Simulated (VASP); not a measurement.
# ScHg (Pm-3m) in VASP: further runs, part 2 of 2

VASP 6.6.1.

## Step 4: Single point, PBEsol

This run uses another cell than the first one, of 20.85 Å³/atom.

INCAR reads:

```
SYSTEM = ScHg
PREC     = Accurate       ! precision mode
ENCUT    = 520            ! plane-wave cutoff, eV
EDIFF    = 1E-6           ! SCF threshold, eV
ISMEAR   = -1             ! smearing method
SIGMA    = 0.05           ! smearing width, eV
LREAL    = .FALSE.        ! projectors in reciprocal space
LASPH    = .TRUE.         ! aspherical terms in the spheres
NELM     = 80             ! most SCF steps
ALGO     = Normal         ! electronic algorithm
ISIF     = 2              ! what is computed and relaxed
LWAVE    = .FALSE.        ! write WAVECAR
LCHARG   = .TRUE.         ! write CHGCAR
GGA      = PS             ! functional
LELF     = .TRUE.         ! ELF
LVHAR    = .TRUE.       
NBANDS   = 18             ! bands
```

KPOINTS reads:

```
Automatic mesh
0
G
  14 14 14
  0 0 0
```

POSCAR reads:

```
ScHg
1.0
    3.4677844491      0.0000000000      0.0000000000
    0.0000000000      3.4677844491      0.0000000000
    0.0000000000      0.0000000000      3.4677844491
Sc Hg
1 1
Direct
    0.5000000000      0.5000000000      0.5000000000
    0.0000000000      0.0000000000      0.0000000000
```

Potentials or basis: VASP PAW PBE potentials, release 64 (Sc_sv, Hg).

Started as:

```bash
$ cat potpaw_PBE.64/Sc_sv/POTCAR potpaw_PBE.64/Hg/POTCAR > POTCAR
$ mpirun -np 1 vasp_std > vasp.out
```

OUTCAR:

```text
SYSTEM = ScHg
   PREC = Accurate
   ENCUT = 520
   EDIFF = 1E-6
   ISMEAR = -1
   LREAL = .FALSE.
   LASPH = .TRUE.
   NELM = 80
   ISIF = 2
   GGA = PS

 ion  position               nearest neighbor table
   1  0.500  0.500  0.500-   2 3.00   2 3.00   2 3.00   2 3.00   2 3.00   2 3.00   2 3.00   2 3.00

   2  0.000  0.000  0.000-   1 3.00   1 3.00   1 3.00   1 3.00   1 3.00   1 3.00   1 3.00   1 3.00

  LATTYP: Found a simple cubic cell.
 ALAT       =     3.4677844491

  Lattice vectors:

 A1 = (   3.4677844491,   0.0000000000,   0.0000000000)
 A2 = (   0.0000000000,   3.4677844491,   0.0000000000)
 A3 = (   0.0000000000,   0.0000000000,   3.4677844491)

Analysis of symmetry for initial positions (statically):
=====================================================================
 Subroutine PRICEL returns:
 Original cell was already a primitive cell.

 Routine SETGRP: Setting up the symmetry group for a
 simple cubic supercell.

 Subroutine GETGRP returns: Found 48 space group operations
 (whereof 48 operations were pure point group operations)
 out of a pool of 48 trial point group operations.

The static configuration has the point symmetry O_h .

Analysis of symmetry for dynamics (positions and initial velocities):
=====================================================================
 Subroutine PRICEL returns:
 Original cell was already a primitive cell.

 Routine SETGRP: Setting up the symmetry group for a
 simple cubic supercell.

 Subroutine GETGRP returns: Found 48 space group operations
 (whereof 48 operations were pure point group operations)
 out of a pool of 48 trial point group operations.

The dynamic configuration has the point symmetry O_h .

 Subroutine INISYM returns: Found 48 space group operations
 (whereof 48 operations are pure point group operations),
 and found     1 'primitive' translations

----------------------------------------------------------------------------------------

                                     Primitive cell

  volume of cell :      41.7019

  direct lattice vectors                    reciprocal lattice vectors
     3.467784449  0.000000000  0.000000000     0.288368558  0.000000000  0.000000000
     0.000000000  3.467784449  0.000000000     0.000000000  0.288368558  0.000000000
     0.000000000  0.000000000  3.467784449     0.000000000  0.000000000  0.288368558

  length of vectors
     3.467784449  3.467784449  3.467784449     0.288368558  0.288368558  0.288368558

  position of ions in fractional coordinates (direct lattice)
     0.500000000  0.500000000  0.500000000
     0.000000000  0.000000000  0.000000000

  ion indices of the primitive-cell ions
   primitive index   ion index
                 1           1
                 2           2

----------------------------------------------------------------------------------------

 KPOINTS: Automatic mesh

Automatic generation of k-mesh.
 Grid dimensions read from file:
 generate k-points for:   14   14   14

 Generating k-lattice:

  Cartesian coordinates                     Fractional coordinates (reciprocal lattice)
     0.020597754  0.000000000  0.000000000     0.071428571  0.000000000  0.000000000
     0.000000000  0.020597754  0.000000000     0.000000000  0.071428571  0.000000000
     0.000000000  0.000000000  0.020597754     0.000000000  0.000000000  0.071428571

  Length of vectors
     0.020597754  0.020597754  0.020597754

  Shift w.r.t. Gamma in fractional coordinates (k-lattice)
     0.000000000  0.000000000  0.000000000

 Subroutine IBZKPT returns following result:
 ===========================================

 Found    120 irreducible k-points:

 Following reciprocal coordinates:
            Coordinates               Weight
  0.000000  0.000000  0.000000      1.000000
  0.071429  0.000000  0.000000      6.000000
  0.142857  0.000000  0.000000      6.000000
  0.214286  0.000000  0.000000      6.000000
  0.285714  0.000000  0.000000      6.000000
  0.357143  0.000000  0.000000      6.000000
[... 16 lines left out ...]
  0.285714  0.214286  0.000000     24.000000
  0.357143  0.214286  0.000000     24.000000
 [... further k-points ...]
   k-points           NKPTS =    120   k-points in BZ     NKDIM =    120   number of bands    NBANDS=     18
   number of dos      NEDOS =    301   number of ions     NIONS =      2
   total plane-waves  NPLWV =  21952
   dimension x,y,z NGX =    28 NGY =   28 NGZ =   28
   dimension x,y,z NGXF=    56 NGYF=   56 NGZF=   56
   ions per type =               1   1
   NGX,Y,Z   is equivalent  to a cutoff of  13.42, 13.42, 13.42 a.u.
   NGXF,Y,Z  is equivalent  to a cutoff of  26.85, 26.85, 26.85 a.u.
 SYSTEM =  ScHg
   PREC   = accura    normal or accurate (medium, high low for compatibility)
   ISTART =      0    job   : 0-new  1-cont  2-samecut
   ICHARG =      2    charge: 1-file 2-atom 10-const
   ISPIN  =      1    spin polarized calculation?
   LNONCOLLINEAR =      F non collinear calculations
   LSORBIT =      F    spin-orbit coupling
   LASPH  =      T    aspherical Exc in radial PAW
   ENCUT  =  520.0 eV  38.22 Ry    6.18 a.u.   6.45  6.45  6.45*2*pi/ulx,y,z
   NELM   =     80;   NELMIN=  2; NELMDL= -5     # of ELM steps
   EDIFF  = 0.1E-05   stopping-criterion for ELM
   LREAL  =      F    real-space projection
   EDIFFG = 0.1E-04   stopping-criterion for IOM
   NSW    =      0    number of steps for IOM
   IBRION =     -1    ionic relax: 0-MD 1-quasi-New 2-CG
   NFREE  =      0    steps in history (QN), initial steepest desc. (CG)
   ISIF   =      2    stress and relaxation
   ISYM   =      2    0-nonsym 1-usesym 2-fastsym
   POTIM  = 0.5000    time-step for ionic-motion
   TEBEG  =    0.0;   TEEND  =   0.0 temperature during run
   PSTRESS=    0.0 pullay stress
   NELECT =      23.0000    total number of electrons
   NUPDOWN=      -1.0000    fix difference up-down
   EMIN   =  10.00;   EMAX   =-10.00  energy-range for DOS
   EFERMI =   0.00;   METHOD = LEGACY
   ISMEAR =    -1;   SIGMA  =   0.05  broadening in eV -4-tet -1-fermi 0-gaus
   EFERMI_NEDOS =   21; number of points for ismear=-14 and -15
   IALGO  =     38    algorithm
   IMIX   =      4    mixing-type and parameters
     AMIX     =   0.40;   BMIX     =  1.00
     AMIX_MAG =   1.60;   BMIX_MAG =  1.00
  volume/ion in A,a.u.               =      20.85       140.71
  Fermi-wavevector in a.u.,A,eV,Ry     =   1.342555  2.537061 24.523866  1.802453
  Thomas-Fermi vector in A             =   2.470699
   LORBIT       =      0    0 simple, 1 ext, 2 COOP (PROOUT), +10 PAW based schemes
   GGA     = PS    functional components
   LHFCALC =     F    Hartree Fock is set to
   AEXX    =    0.0000 exact exchange contribution
   IVDW    =     0    specifies the selected vdW correction
   LEPSILON=     F    determine dielectric tensor
   LRPA    =     F    only Hartree local field effects (RPA)
 non-spin polarized calculation
  energy-cutoff  :      520.00
  volume of cell :       41.70
 maximum number of plane-waves:      1141
 NGX is ok and might be reduce to    28
   NGX = 13   NGY = 13   NGZ = 13

 number of electron      22.9999995 magnetization

 Free energy of the ion-electron system (eV)
  ---------------------------------------------------
  ext. energy  EPLUGINS =         0.00000000
  ---------------------------------------------------
  free energy    TOTEN  =        -8.26363313 eV

  energy without entropy =       -8.24502547  energy(sigma->0) =       -8.25432930

 E-fermi :   4.5216     XC(G=0): -11.2304

 val. band max:        4.5171066215   @ k =   0.3571   0.2143   0.2143
 cond. band min:       4.5293088612   @ k =   0.2143   0.2143   0.2143
 fundamental gap:      0.0122022397
 Fermi energy:         4.5216258773

 k-point     1 :       0.0000    0.0000    0.0000
  band No.  band energies     occupation
      1     -45.3433      2.00000
      2     -24.0031      2.00000
      3     -24.0031      2.00000
      4     -24.0031      2.00000
      5      -4.1782      2.00000
      6      -3.5289      2.00000
[... 10 lines left out ...]
     17       9.5070      0.00000
     18       9.5070      0.00000

 k-point     2 :       0.0714    0.0000    0.0000
  band No.  band energies     occupation
      1     -45.3428      2.00000
      2     -24.0098      2.00000
      3     -24.0027      2.00000
      4     -24.0027      2.00000
      5      -4.1033      2.00000
      6      -3.5193      2.00000
[... 10 lines left out ...]
     17       9.7612      0.00000
     18       9.7612      0.00000
[... 442 lines left out ...]
 k-point    24 :       0.3571    0.2143    0.0000
  band No.  band energies     occupation
      1     -45.3313      2.00000
      2     -24.1033      2.00000
      3     -24.0435      2.00000
      4     -23.9914      2.00000
      5      -3.3585      2.00000
      6      -3.1586      2.00000
[... 10 lines left out ...]
     17      10.0086      0.00000
     18      13.6228      0.00000

 [... further k-points ...]
[... 5 lines left out ...]
  --------------------------------------------------------------------------------------
  -------------------------------------------------------------------------------------
  Total        0.0364120      0.0364120      0.0364120     -0.0000000     -0.0000000      0.0000000
  in kB        1.3989373      1.3989373      1.3989373     -0.0000000     -0.0000000      0.0000000
  external PRESSURE =       1.3989373 kB  Pullay stress =       0.0000000 kB

 VOLUME and BASIS-vectors are now :
 -----------------------------------------------------------------------------
  energy-cutoff  :      520.00
  volume of cell :       41.70
      direct lattice vectors                 reciprocal lattice vectors
     3.467784449  0.000000000  0.000000000     0.288368558  0.000000000  0.000000000
     0.000000000  3.467784449  0.000000000     0.000000000  0.288368558  0.000000000
     0.000000000  0.000000000  3.467784449     0.000000000  0.000000000  0.288368558

 POSITION                                       TOTAL-FORCE (eV/Angst)
 -----------------------------------------------------------------------------------
      1.73389      1.73389      1.73389         0.000000      0.000000      0.000000
      0.00000      0.00000      0.00000         0.000000      0.000000      0.000000
 -----------------------------------------------------------------------------------
    total drift:                                0.000000      0.000000      0.000000

  FREE ENERGIE OF THE ION-ELECTRON SYSTEM (eV)
  ---------------------------------------------------
  free  energy   TOTEN  =        -8.2636331346 eV

  energy  without entropy=       -8.2450254713  energy(sigma->0) =       -8.25432930
```

It took 72 s on 1 thread of Intel Xeon 8259CL, shared host; peak memory 0.23 GiB.

Results:

```
Free energy            : -8.2636 eV
Pressure               : 0.1 GPa
Band gap on the k mesh : zero (an odd number of electrons rules out a gap without spin polarisation)
```

Caveat: the PAW data sets were made with another functional, which shifts forces and pressure a little; spin-orbit coupling is left out, which moves the levels of the heavy elements.

## Step 5: Relaxation of cell and atoms, PBEsol, target pressure 1 GPa, at which the enthalpy is minimised

This run uses another cell than the first one, of 20.85 Å³/atom.

INCAR reads:

```
  PREC = Accurate
  ENCUT = 600
  EDIFF = 1E-6
  ISMEAR = -1
  SIGMA = 0.05
  LREAL = F
  LASPH = T
  NELM = 100
  ALGO = Normal
  ISIF = 3
  LWAVE = F
  LCHARG = F
  GGA = PS
  IBRION = 2
  NSW = 100
  EDIFFG = -0.002
  PSTRESS = 10.0
```

KPOINTS reads:

```
regular mesh
0
Gamma
  14 14 14
```

POSCAR is that of step 4.

Started as:

```bash
$ cat potpaw_PBE.64/Sc_sv/POTCAR potpaw_PBE.64/Hg/POTCAR > POTCAR
$ mpirun -np 1 vasp_std > vasp.out
```

Run time: 2.3 min. Hardware: 1 thread of Intel Xeon 8259CL, shared host; peak memory 0.25 GiB.

It converged, with:

| Quantity | Value |
| --- | --- |
| Free energy | -8.2626 eV |
| Relaxed volume | 20.68 Å³/atom |
| Relaxed cell | a = 3.458 Å, b = 3.458 Å, c = 3.458 Å, α = 90.00°, β = 90.00°, γ = 90.00° |
| Space group after relaxing (to 0.1 Å) | Pm-3m (No. 221) |
| Energy change on relaxing (the run minimises the enthalpy) | +0.7 meV/atom |
| Ionic steps | 3 |
| Pressure after relaxing | 1.0 GPa |
| Band gap on the k mesh | zero (an odd number of electrons rules out a gap without spin polarisation) |

The path:
| step | energy change (eV) | largest force (eV/Å) | pressure (GPa) | volume (Å³) |
| --- | --- | --- | --- | --- |
| 1 | 0.0000 | 0.0000 | 0.21 | 41.70 |
| 2 | 0.0036 | 0.0000 | 1.65 | 41.08 |
| 3 | 0.0013 | 0.0000 | 0.99 | 41.36 |

Final structure:
```
Sc Hg
1.0
     3.45830    0.00000    0.00000
     0.00000    3.45830    0.00000
     0.00000    0.00000    3.45830
Sc Hg
1 1
Direct
  0.50000 0.50000 0.50000
  0.00000 0.00000 0.00000
```

Levels at points of the mesh, in eV from the Fermi level:
| k point | band 9 | band 10 | band 11 | band 12 | band 13 | band 14 | band 15 |
| --- | --- | --- | --- | --- | --- | --- | --- |
| (0.00, 0.00, 0.00) | -7.20 | -7.20 | 0.32 | 0.32 | 2.53 | 2.53 | 2.53 |
| (0.50, 0.00, 0.00) | -7.12 | -5.09 | -3.95 | -0.05 | 0.80 | 0.80 | 2.30 |
| (0.50, 0.50, 0.00) | -6.68 | -4.11 | -1.02 | -1.02 | 0.60 | 2.11 | 2.11 |
| (0.50, 0.50, 0.50) | -6.66 | -1.85 | -1.85 | -1.85 | -0.83 | 3.08 | 3.08 |

Caveat: the cell is relaxed towards a set pressure, so the run minimises the enthalpy, not the energy; the PAW data sets were made with another functional, which shifts forces and pressure a little; spin-orbit coupling is left out, which moves the levels of the heavy elements.

## Step 6: Relaxation of cell and atoms, PBEsol, target pressure 2 GPa, at which the enthalpy is minimised

This run uses another cell than the first one, of 20.85 Å³/atom.

INCAR reads:

```
ALGO = Normal ; EDIFF = 1E-6
EDIFFG = -0.002 ; ENCUT = 600
GGA = PS ; IBRION = 2
ISIF = 3 ; ISMEAR = -1
LASPH = T ; LCHARG = F
LREAL = F ; LWAVE = F
NELM = 60 ; NSW = 100
PREC = Accurate ; PSTRESS = 20.0
SIGMA = 0.05
```

KPOINTS reads:

```
k-points
0
Gamma
  14 14 14
```

POSCAR is that of step 5.

Potentials or basis: VASP PAW PBE potentials, release 64 (Sc_sv, Hg).

Started as:

```bash
$ cat potpaw_PBE.64/Sc_sv/POTCAR potpaw_PBE.64/Hg/POTCAR > POTCAR
$ mpirun -np 1 vasp_std > vasp.out
```

Run time: 2.7 min. Hardware: 1 thread of Intel Xeon 8259CL, shared host; peak memory 0.25 GiB.

Results (log left out):

```yaml
Free_energy: -8.2584 eV
Relaxed_volume: 20.46 Å³/atom
Relaxed_cell: a = 3.446 Å, b = 3.446 Å, c = 3.446 Å, α = 90.00°, β = 90.00°, γ = 90.00°
Space_group_after_relaxing_to_0.1_Å: Pm-3m (No. 221)
Energy_change_on_relaxing_the_run_minimises_the_enthalpy: +2.8 meV/atom
Ionic_steps: 4
Pressure_after_relaxing: 2.0 GPa
Band_gap_on_the_k_mesh: zero (an odd number of electrons rules out a gap without spin polarisation)
```

Step by step:
| step | energy change (eV) | largest force (eV/Å) | pressure (GPa) | volume (Å³) |
| --- | --- | --- | --- | --- |
| 1 | 0.0000 | 0.0000 | 0.21 | 41.70 |
| 2 | 0.0159 | 0.0000 | 3.54 | 40.31 |
| 3 | 0.0053 | 0.0000 | 1.95 | 40.93 |
| 4 | 0.0055 | 0.0000 | 2.01 | 40.91 |

Final structure:
```
Sc Hg
1.0
     3.44573    0.00000    0.00000
     0.00000    3.44573    0.00000
     0.00000    0.00000    3.44573
Sc Hg
1 1
Direct
  0.50000 0.50000 0.50000
  0.00000 0.00000 0.00000
```

Levels at points of the mesh, in eV from the Fermi level:
```
           k point  band 10  band 11  band 12  band 13  band 14  band 15
(0.00, 0.00, 0.00)    -7.23     0.33     0.33     2.56     2.56     2.56
(0.50, 0.00, 0.00)    -5.10    -3.99    -0.06     0.80     0.80     2.33
(0.50, 0.50, 0.00)    -4.12    -1.03    -1.03     0.61     2.14     2.14
(0.50, 0.50, 0.50)    -1.88    -1.88    -1.88    -0.80     3.12     3.12
```

Caveat: the cell is relaxed towards a set pressure, so the run minimises the enthalpy, not the energy; the PAW data sets were made with another functional, which shifts forces and pressure a little; spin-orbit coupling is left out, which moves the levels of the heavy elements.

## Step 7: Summary

```csv
task,cell,cutoff (eV),gap on the mesh (eV),pressure (GPa)
single point,"a = 3.443 Å, 2 atoms",520,none,2.2
single point,"a = 3.455 Å, 2 atoms",520,none,1.2
single point,"a = 3.468 Å, 2 atoms",520,none,0.1
relaxation of cell and atoms,"relaxed to 1 GPa from a = 3.468 Å, 2 atoms",600,none,1.0
relaxation of cell and atoms,"relaxed to 2 GPa from a = 3.468 Å, 2 atoms",600,none,2.0
```

Alike in all rows: level PBEsol; potentials or basis VASP PAW PBE potentials, release 64 (Sc_sv, Hg); no spin polarisation; k mesh 14 × 14 × 14; smearing fermi-dirac 0.05 eV.

Caveats: the PAW data sets were made with another functional, which shifts forces and pressure a little; spin-orbit coupling is left out, which moves the levels of the heavy elements; the cell is relaxed towards a set pressure, so the run minimises the enthalpy, not the energy (at least some runs).

Total energies depend on the potentials used, so only differences within one code and one set of settings carry meaning.
